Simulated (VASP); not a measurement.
# Ac (Fm-3m) in VASP: settings compared

Aim: see how the results for Ac move with the level of theory and the settings. Levels: PBEsol, LDA. Tasks: single point.

Everything below comes from runs of VASP 6.6.1. Logs are shortened: lines on timing, memory, paths and dates and some standing lists are left out, and cuts for length are marked.

## 1. The cell of the first run

It takes space group Fm-3m (No. 225, cubic). Conventional cell: a = 5.239 Å, b = 5.239 Å, c = 5.239 Å, α = 90.00°, β = 90.00°, γ = 90.00°. Within 4.9 Å of Ac (site symmetry m-3m) lie 12 Ac at 3.70 Å.

## 2. Single point, PBEsol (35.95 Å³/atom)

INCAR

```
PREC = Accurate
ENCUT = 500
EDIFF = 1E-6
ISMEAR = -1
SIGMA = 0.05
LREAL = False
LASPH = True
NELM = 200
ALGO = Normal
ISIF = 2
LWAVE = False
LCHARG = False
GGA = PS
NBANDS = 12
GGA_COMPAT = False
LMAXMIX = 6
```

KPOINTS

```
regular mesh
0
Gamma
  9 9 9
```

POSCAR

```
Ac
1.0
    0.0000000000      2.6196104654      2.6196104654
    2.6196104654      0.0000000000      2.6196104654
    2.6196104654      2.6196104654      0.0000000000
Ac
1
Direct
    0.0000000000      0.0000000000      0.0000000000
```

Potentials or basis: VASP PAW PBE potentials, release 64 (Ac).

On the command line:

```console
> cat potpaw_PBE.64/Ac/POTCAR > POTCAR
> mpirun -np 1 vasp_std > vasp.out
```

OUTCAR:

```text
PREC = Accurate
   ENCUT = 500
   EDIFF = 1E-6
   ISMEAR = -1
   LREAL = False
   LASPH = True
   NELM = 200
   ISIF = 2
   GGA = PS

 ion  position               nearest neighbor table
   1  0.000  0.000  0.000-

  LATTYP: Found a face centered cubic cell.
 ALAT       =     5.2392209308

  Lattice vectors:

 A1 = (   0.0000000000,   2.6196104654,   2.6196104654)
 A2 = (   2.6196104654,   0.0000000000,   2.6196104654)
 A3 = (   2.6196104654,   2.6196104654,   0.0000000000)

Analysis of symmetry for initial positions (statically):
=====================================================================
 Subroutine PRICEL returns:
 Original cell was already a primitive cell.

 Routine SETGRP: Setting up the symmetry group for a
 face centered cubic supercell.

 Subroutine GETGRP returns: Found 48 space group operations
 (whereof 48 operations were pure point group operations)
 out of a pool of 48 trial point group operations.

The static configuration has the point symmetry O_h .

Analysis of symmetry for dynamics (positions and initial velocities):
=====================================================================
 Subroutine PRICEL returns:
 Original cell was already a primitive cell.

 Routine SETGRP: Setting up the symmetry group for a
 face centered cubic supercell.

 Subroutine GETGRP returns: Found 48 space group operations
 (whereof 48 operations were pure point group operations)
 out of a pool of 48 trial point group operations.

The dynamic configuration has the point symmetry O_h .

 Subroutine INISYM returns: Found 48 space group operations
 (whereof 48 operations are pure point group operations),
 and found     1 'primitive' translations

----------------------------------------------------------------------------------------

                                     Primitive cell

  volume of cell :      35.9534

  direct lattice vectors                    reciprocal lattice vectors
     0.000000000  2.619610465  2.619610465    -0.190868072  0.190868072  0.190868072
     2.619610465  0.000000000  2.619610465     0.190868072 -0.190868072  0.190868072
     2.619610465  2.619610465  0.000000000     0.190868072  0.190868072 -0.190868072

  length of vectors
     3.704688648  3.704688648  3.704688648     0.330593199  0.330593199  0.330593199

  position of ions in fractional coordinates (direct lattice)
[... 82 lines left out ...]
   NFREE  =      0    steps in history (QN), initial steepest desc. (CG)
   ISIF   =      2    stress and relaxation
   ISYM   =      2    0-nonsym 1-usesym 2-fastsym
   POTIM  = 0.5000    time-step for ionic-motion
   TEBEG  =    0.0;   TEEND  =   0.0 temperature during run
   PSTRESS=    0.0 pullay stress
   NELECT =      11.0000    total number of electrons
   NUPDOWN=      -1.0000    fix difference up-down
   EMIN   =  10.00;   EMAX   =-10.00  energy-range for DOS
   EFERMI =   0.00;   METHOD = LEGACY
   ISMEAR =    -1;   SIGMA  =   0.05  broadening in eV -4-tet -1-fermi 0-gaus
   EFERMI_NEDOS =   21; number of points for ismear=-14 and -15
   IALGO  =     38    algorithm
   IMIX   =      4    mixing-type and parameters
     AMIX     =   0.40;   BMIX     =  1.00
     AMIX_MAG =   1.60;   BMIX_MAG =  1.00
  volume/ion in A,a.u.               =      35.95       242.63
  Fermi-wavevector in a.u.,A,eV,Ry     =   1.103127  2.084609 16.556795  1.216890
  Thomas-Fermi vector in A             =   2.239581
   LORBIT       =      0    0 simple, 1 ext, 2 COOP (PROOUT), +10 PAW based schemes
   GGA     = PS    functional components
   LHFCALC =     F    Hartree Fock is set to
   AEXX    =    0.0000 exact exchange contribution
   IVDW    =     0    specifies the selected vdW correction
   LEPSILON=     F    determine dielectric tensor
   LRPA    =     F    only Hartree local field effects (RPA)
 non-spin polarized calculation
  energy-cutoff  :      500.00
  volume of cell :       35.95
 maximum number of plane-waves:       941
   NGX = 13   NGY = 13   NGZ = 13

 number of electron      10.9999999 magnetization

 Free energy of the ion-electron system (eV)
  ---------------------------------------------------
  ext. energy  EPLUGINS =         0.00000000
  ---------------------------------------------------
  free energy    TOTEN  =        -4.39679453 eV

  energy without entropy =       -4.38429526  energy(sigma->0) =       -4.39054489

 E-fermi :   7.9209     XC(G=0): -10.4742

 val. band max:        7.8416244291   @ k =  -0.2222   0.3333   0.1111
 cond. band min:       7.9500323500   @ k =  -0.4444   0.2222   0.0000
 fundamental gap:      0.1084079210
 Fermi energy:         7.9209257348

 k-point     1 :       0.0000    0.0000    0.0000
  band No.  band energies     occupation
      1     -27.3909      2.00000
      2      -6.0183      2.00000
      3      -6.0183      2.00000
      4      -6.0183      2.00000
      5       3.6105      2.00000
      6       9.6176      0.00000
      7       9.6176      0.00000
      8       9.6176      0.00000
      9      10.2865      0.00000
     10      12.0968      0.00000
     11      12.0968      0.00000
     12      12.0968      0.00000
[... 331 lines left out ...]
 k-point    24 :       0.4444    0.4444    0.0000
  band No.  band energies     occupation
      1     -27.0896      2.00000
      2      -8.2160      2.00000
      3      -6.8768      2.00000
      4      -6.8768      2.00000
      5       5.3451      2.00000
      6       6.1079      2.00000
      7      11.8259      0.00000
      8      12.3691      0.00000
      9      12.3691      0.00000
     10      12.7696      0.00000
     11      13.9430      0.00000
     12      13.9432      0.00000

 [... further k-points ...]

------------------------ aborting loop because EDIFF is reached ----------------------------------------

  FORCE on cell =-STRESS in cart. coord.  units (eV):
  Direction    XX          YY          ZZ          XY          YZ          ZX
  --------------------------------------------------------------------------------------
  -------------------------------------------------------------------------------------
  Total        1.2369737      1.2369737      1.2369737     -0.0000000     -0.0000000      0.0000000
  in kB       55.1227517     55.1227517     55.1227517     -0.0000000     -0.0000000      0.0000000
  external PRESSURE =      55.1227517 kB  Pullay stress =       0.0000000 kB

 VOLUME and BASIS-vectors are now :
 -----------------------------------------------------------------------------
  energy-cutoff  :      500.00
  volume of cell :       35.95
      direct lattice vectors                 reciprocal lattice vectors
     0.000000000  2.619610465  2.619610465    -0.190868072  0.190868072  0.190868072
     2.619610465  0.000000000  2.619610465     0.190868072 -0.190868072  0.190868072
     2.619610465  2.619610465  0.000000000     0.190868072  0.190868072 -0.190868072

 POSITION                                       TOTAL-FORCE (eV/Angst)
 -----------------------------------------------------------------------------------
      0.00000      0.00000      0.00000         0.000000      0.000000      0.000000
 -----------------------------------------------------------------------------------
    total drift:                                0.000000      0.000000      0.000000

  FREE ENERGIE OF THE ION-ELECTRON SYSTEM (eV)
  ---------------------------------------------------
  free  energy   TOTEN  =        -4.3967945261 eV

  energy  without entropy=       -4.3842952562  energy(sigma->0) =       -4.39054489
```

OSZICAR:

```text
N       E                     dE             d eps       ncg     rms          rms(c)
DAV:   1     0.864830227879E+02    0.86483E+02   -0.42425E+03   840   0.774E+02
DAV:   2     0.223022486967E+01   -0.84253E+02   -0.81943E+02   936   0.207E+02
DAV:   3    -0.411417750283E+01   -0.63444E+01   -0.62260E+01  1276   0.596E+01
DAV:   4    -0.445972425752E+01   -0.34555E+00   -0.34417E+00  1380   0.122E+01
DAV:   5    -0.446887893913E+01   -0.91547E-02   -0.91524E-02  1248   0.162E+00    0.848E+00
DAV:   6    -0.442111215973E+01    0.47767E-01   -0.45180E-02  1368   0.116E+00    0.507E+00
DAV:   7    -0.439693521002E+01    0.24177E-01   -0.55884E-02  1284   0.123E+00    0.317E-01
DAV:   8    -0.439677044363E+01    0.16477E-03   -0.31903E-03  1148   0.421E-01    0.297E-02
DAV:   9    -0.439679754357E+01   -0.27100E-04   -0.17615E-04  1348   0.987E-02    0.100E-02
DAV:  10    -0.439679398488E+01    0.35587E-05   -0.21484E-05  1376   0.284E-02    0.635E-03
DAV:  11    -0.439679452612E+01   -0.54123E-06   -0.17699E-06  1036   0.949E-03
   1 F= -.43967945E+01 E0= -.43905449E+01  d E =-.124993E-01
```

It took 36 s on 1 thread of Intel Xeon 8259CL, shared host; peak memory 0.17 GiB.

Results:

* Free energy: -4.3968 eV
* Pressure: 5.5 GPa
* Band gap on the k mesh: zero (an odd number of electrons rules out a gap without spin polarisation)

Levels at points of the mesh, in eV from the Fermi level:
| k point | band 1 | band 2 | band 3 | band 4 | band 5 | band 6 | band 7 | band 8 | band 9 | band 10 |
| --- | --- | --- | --- | --- | --- | --- | --- | --- | --- | --- |
| (0.00, 0.00, 0.00) | -35.31 | -13.94 | -13.94 | -13.94 | -4.31 | 1.70 | 1.70 | 1.70 | 2.37 | 4.18 |

Caveat: the cell stands under pressure; the PAW data sets were made with another functional, which shifts forces and pressure a little; spin-orbit coupling is left out, which moves the levels of the heavy elements.

## 3. Single point, LDA (35.95 Å³/atom)

INCAR

```
  PREC = Accurate
  ENCUT = 500
  EDIFF = 1E-6
  ISMEAR = -1
  SIGMA = 0.05
  LREAL = False
  LASPH = True
  NELM = 200
  ALGO = Normal
  ISIF = 2
  LWAVE = False
  LCHARG = False
  NBANDS = 12
  GGA_COMPAT = False
  LMAXMIX = 6
```

KPOINTS

```
Automatic mesh
0
Gamma
  9 9 9
```

POSCAR is that of step 2.

Potentials or basis: VASP PAW LDA potentials, release 64 (Ac).

On the command line:

```console
> cat potpaw_LDA.64/Ac/POTCAR > POTCAR
> mpirun -np 1 vasp_std > vasp.out
```

OUTCAR:

```text
PREC = Accurate
   ENCUT = 500
   EDIFF = 1E-6
   ISMEAR = -1
   LREAL = False
   LASPH = True
   NELM = 200
   ISIF = 2

 ion  position               nearest neighbor table
   1  0.000  0.000  0.000-

  LATTYP: Found a face centered cubic cell.
 ALAT       =     5.2392209308

  Lattice vectors:

 A1 = (   0.0000000000,   2.6196104654,   2.6196104654)
 A2 = (   2.6196104654,   0.0000000000,   2.6196104654)
 A3 = (   2.6196104654,   2.6196104654,   0.0000000000)

Analysis of symmetry for initial positions (statically):
=====================================================================
 Subroutine PRICEL returns:
 Original cell was already a primitive cell.

 Routine SETGRP: Setting up the symmetry group for a
 face centered cubic supercell.

 Subroutine GETGRP returns: Found 48 space group operations
 (whereof 48 operations were pure point group operations)
 out of a pool of 48 trial point group operations.

The static configuration has the point symmetry O_h .

Analysis of symmetry for dynamics (positions and initial velocities):
=====================================================================
 Subroutine PRICEL returns:
 Original cell was already a primitive cell.

 Routine SETGRP: Setting up the symmetry group for a
 face centered cubic supercell.

 Subroutine GETGRP returns: Found 48 space group operations
 (whereof 48 operations were pure point group operations)
 out of a pool of 48 trial point group operations.

The dynamic configuration has the point symmetry O_h .

 Subroutine INISYM returns: Found 48 space group operations
 (whereof 48 operations are pure point group operations),
 and found     1 'primitive' translations

----------------------------------------------------------------------------------------

                                     Primitive cell

  volume of cell :      35.9534

  direct lattice vectors                    reciprocal lattice vectors
     0.000000000  2.619610465  2.619610465    -0.190868072  0.190868072  0.190868072
[... 110 lines left out ...]
   LHFCALC =     F    Hartree Fock is set to
   AEXX    =    0.0000 exact exchange contribution
   IVDW    =     0    specifies the selected vdW correction
   LEPSILON=     F    determine dielectric tensor
   LRPA    =     F    only Hartree local field effects (RPA)
 non-spin polarized calculation
  energy-cutoff  :      500.00
  volume of cell :       35.95
 maximum number of plane-waves:       941
   NGX = 13   NGY = 13   NGZ = 13

 number of electron      10.9999999 magnetization

 Free energy of the ion-electron system (eV)
  ---------------------------------------------------
  ext. energy  EPLUGINS =         0.00000000
  ---------------------------------------------------
  free energy    TOTEN  =        -4.61127589 eV

  energy without entropy =       -4.59853006  energy(sigma->0) =       -4.60490297

 E-fermi :   7.8362     XC(G=0): -10.5391

 val. band max:        7.7695070129   @ k =  -0.2222   0.3333   0.1111
 cond. band min:       7.8678977945   @ k =  -0.4444   0.2222   0.0000
 fundamental gap:      0.0983907816
 Fermi energy:         7.8361823793

 k-point     1 :       0.0000    0.0000    0.0000
  band No.  band energies     occupation
      1     -27.4428      2.00000
      2      -6.1259      2.00000
      3      -6.1259      2.00000
      4      -6.1259      2.00000
      5       3.5642      2.00000
      6       9.4999      0.00000
      7       9.4999      0.00000
      8       9.4999      0.00000
      9      10.1176      0.00000
     10      11.8676      0.00000
     11      11.8676      0.00000
     12      11.8676      0.00000
[... 331 lines left out ...]
 k-point    24 :       0.4444    0.4444    0.0000
  band No.  band energies     occupation
      1     -27.1396      2.00000
      2      -8.3218      2.00000
      3      -6.9849      2.00000
      4      -6.9849      2.00000
      5       5.2686      2.00000
      6       6.0156      2.00000
      7      11.7073      0.00000
      8      12.1572      0.00000
      9      12.1572      0.00000
     10      12.5013      0.00000
     11      13.6420      0.00000
     12      13.6421      0.00000

 [... further k-points ...]

------------------------ aborting loop because EDIFF is reached ----------------------------------------

  FORCE on cell =-STRESS in cart. coord.  units (eV):
  Direction    XX          YY          ZZ          XY          YZ          ZX
  --------------------------------------------------------------------------------------
  -------------------------------------------------------------------------------------
  Total        0.9237804      0.9237804      0.9237804      0.0000000      0.0000000      0.0000000
  in kB       41.1660479     41.1660479     41.1660479      0.0000000      0.0000000      0.0000000
  external PRESSURE =      41.1660479 kB  Pullay stress =       0.0000000 kB

 VOLUME and BASIS-vectors are now :
 -----------------------------------------------------------------------------
  energy-cutoff  :      500.00
  volume of cell :       35.95
      direct lattice vectors                 reciprocal lattice vectors
     0.000000000  2.619610465  2.619610465    -0.190868072  0.190868072  0.190868072
     2.619610465  0.000000000  2.619610465     0.190868072 -0.190868072  0.190868072
     2.619610465  2.619610465  0.000000000     0.190868072  0.190868072 -0.190868072

 POSITION                                       TOTAL-FORCE (eV/Angst)
 -----------------------------------------------------------------------------------
      0.00000      0.00000      0.00000        -0.000000     -0.000000     -0.000000
 -----------------------------------------------------------------------------------
    total drift:                                0.000000      0.000000      0.000000

  FREE ENERGIE OF THE ION-ELECTRON SYSTEM (eV)
  ---------------------------------------------------
  free  energy   TOTEN  =        -4.6112758862 eV

  energy  without entropy=       -4.5985300625  energy(sigma->0) =       -4.60490297
```

stdout:

```text
POSCAR found type information on POSCAR Ac
 POSCAR found :  1 types and       1 ions
 scaLAPACK will be used
 LDA part: xc-table for (Slater(with rela. corr.)+CA(PZ))
 , standard interpolation
 POSCAR, INCAR and KPOINTS ok, starting setup
 FFT: planning ... GRIDC
 FFT: planning ... GRID_SOFT
 FFT: planning ... GRID
 WAVECAR not read
 entering main loop
```

Run time: 29 s. Hardware: 1 thread of Intel Xeon 8259CL, shared host; peak memory 0.16 GiB.

What came out:

- Free energy: -4.6113 eV
- Pressure: 4.1 GPa
- Band gap on the k mesh: zero (an odd number of electrons rules out a gap without spin polarisation)

Caveat: the cell stands under pressure; spin-orbit coupling is left out, which moves the levels of the heavy elements.

(Part 1 of 2 ends here.)

The gap in the log of VASP goes by the Fermi energy; the results here count the filled bands.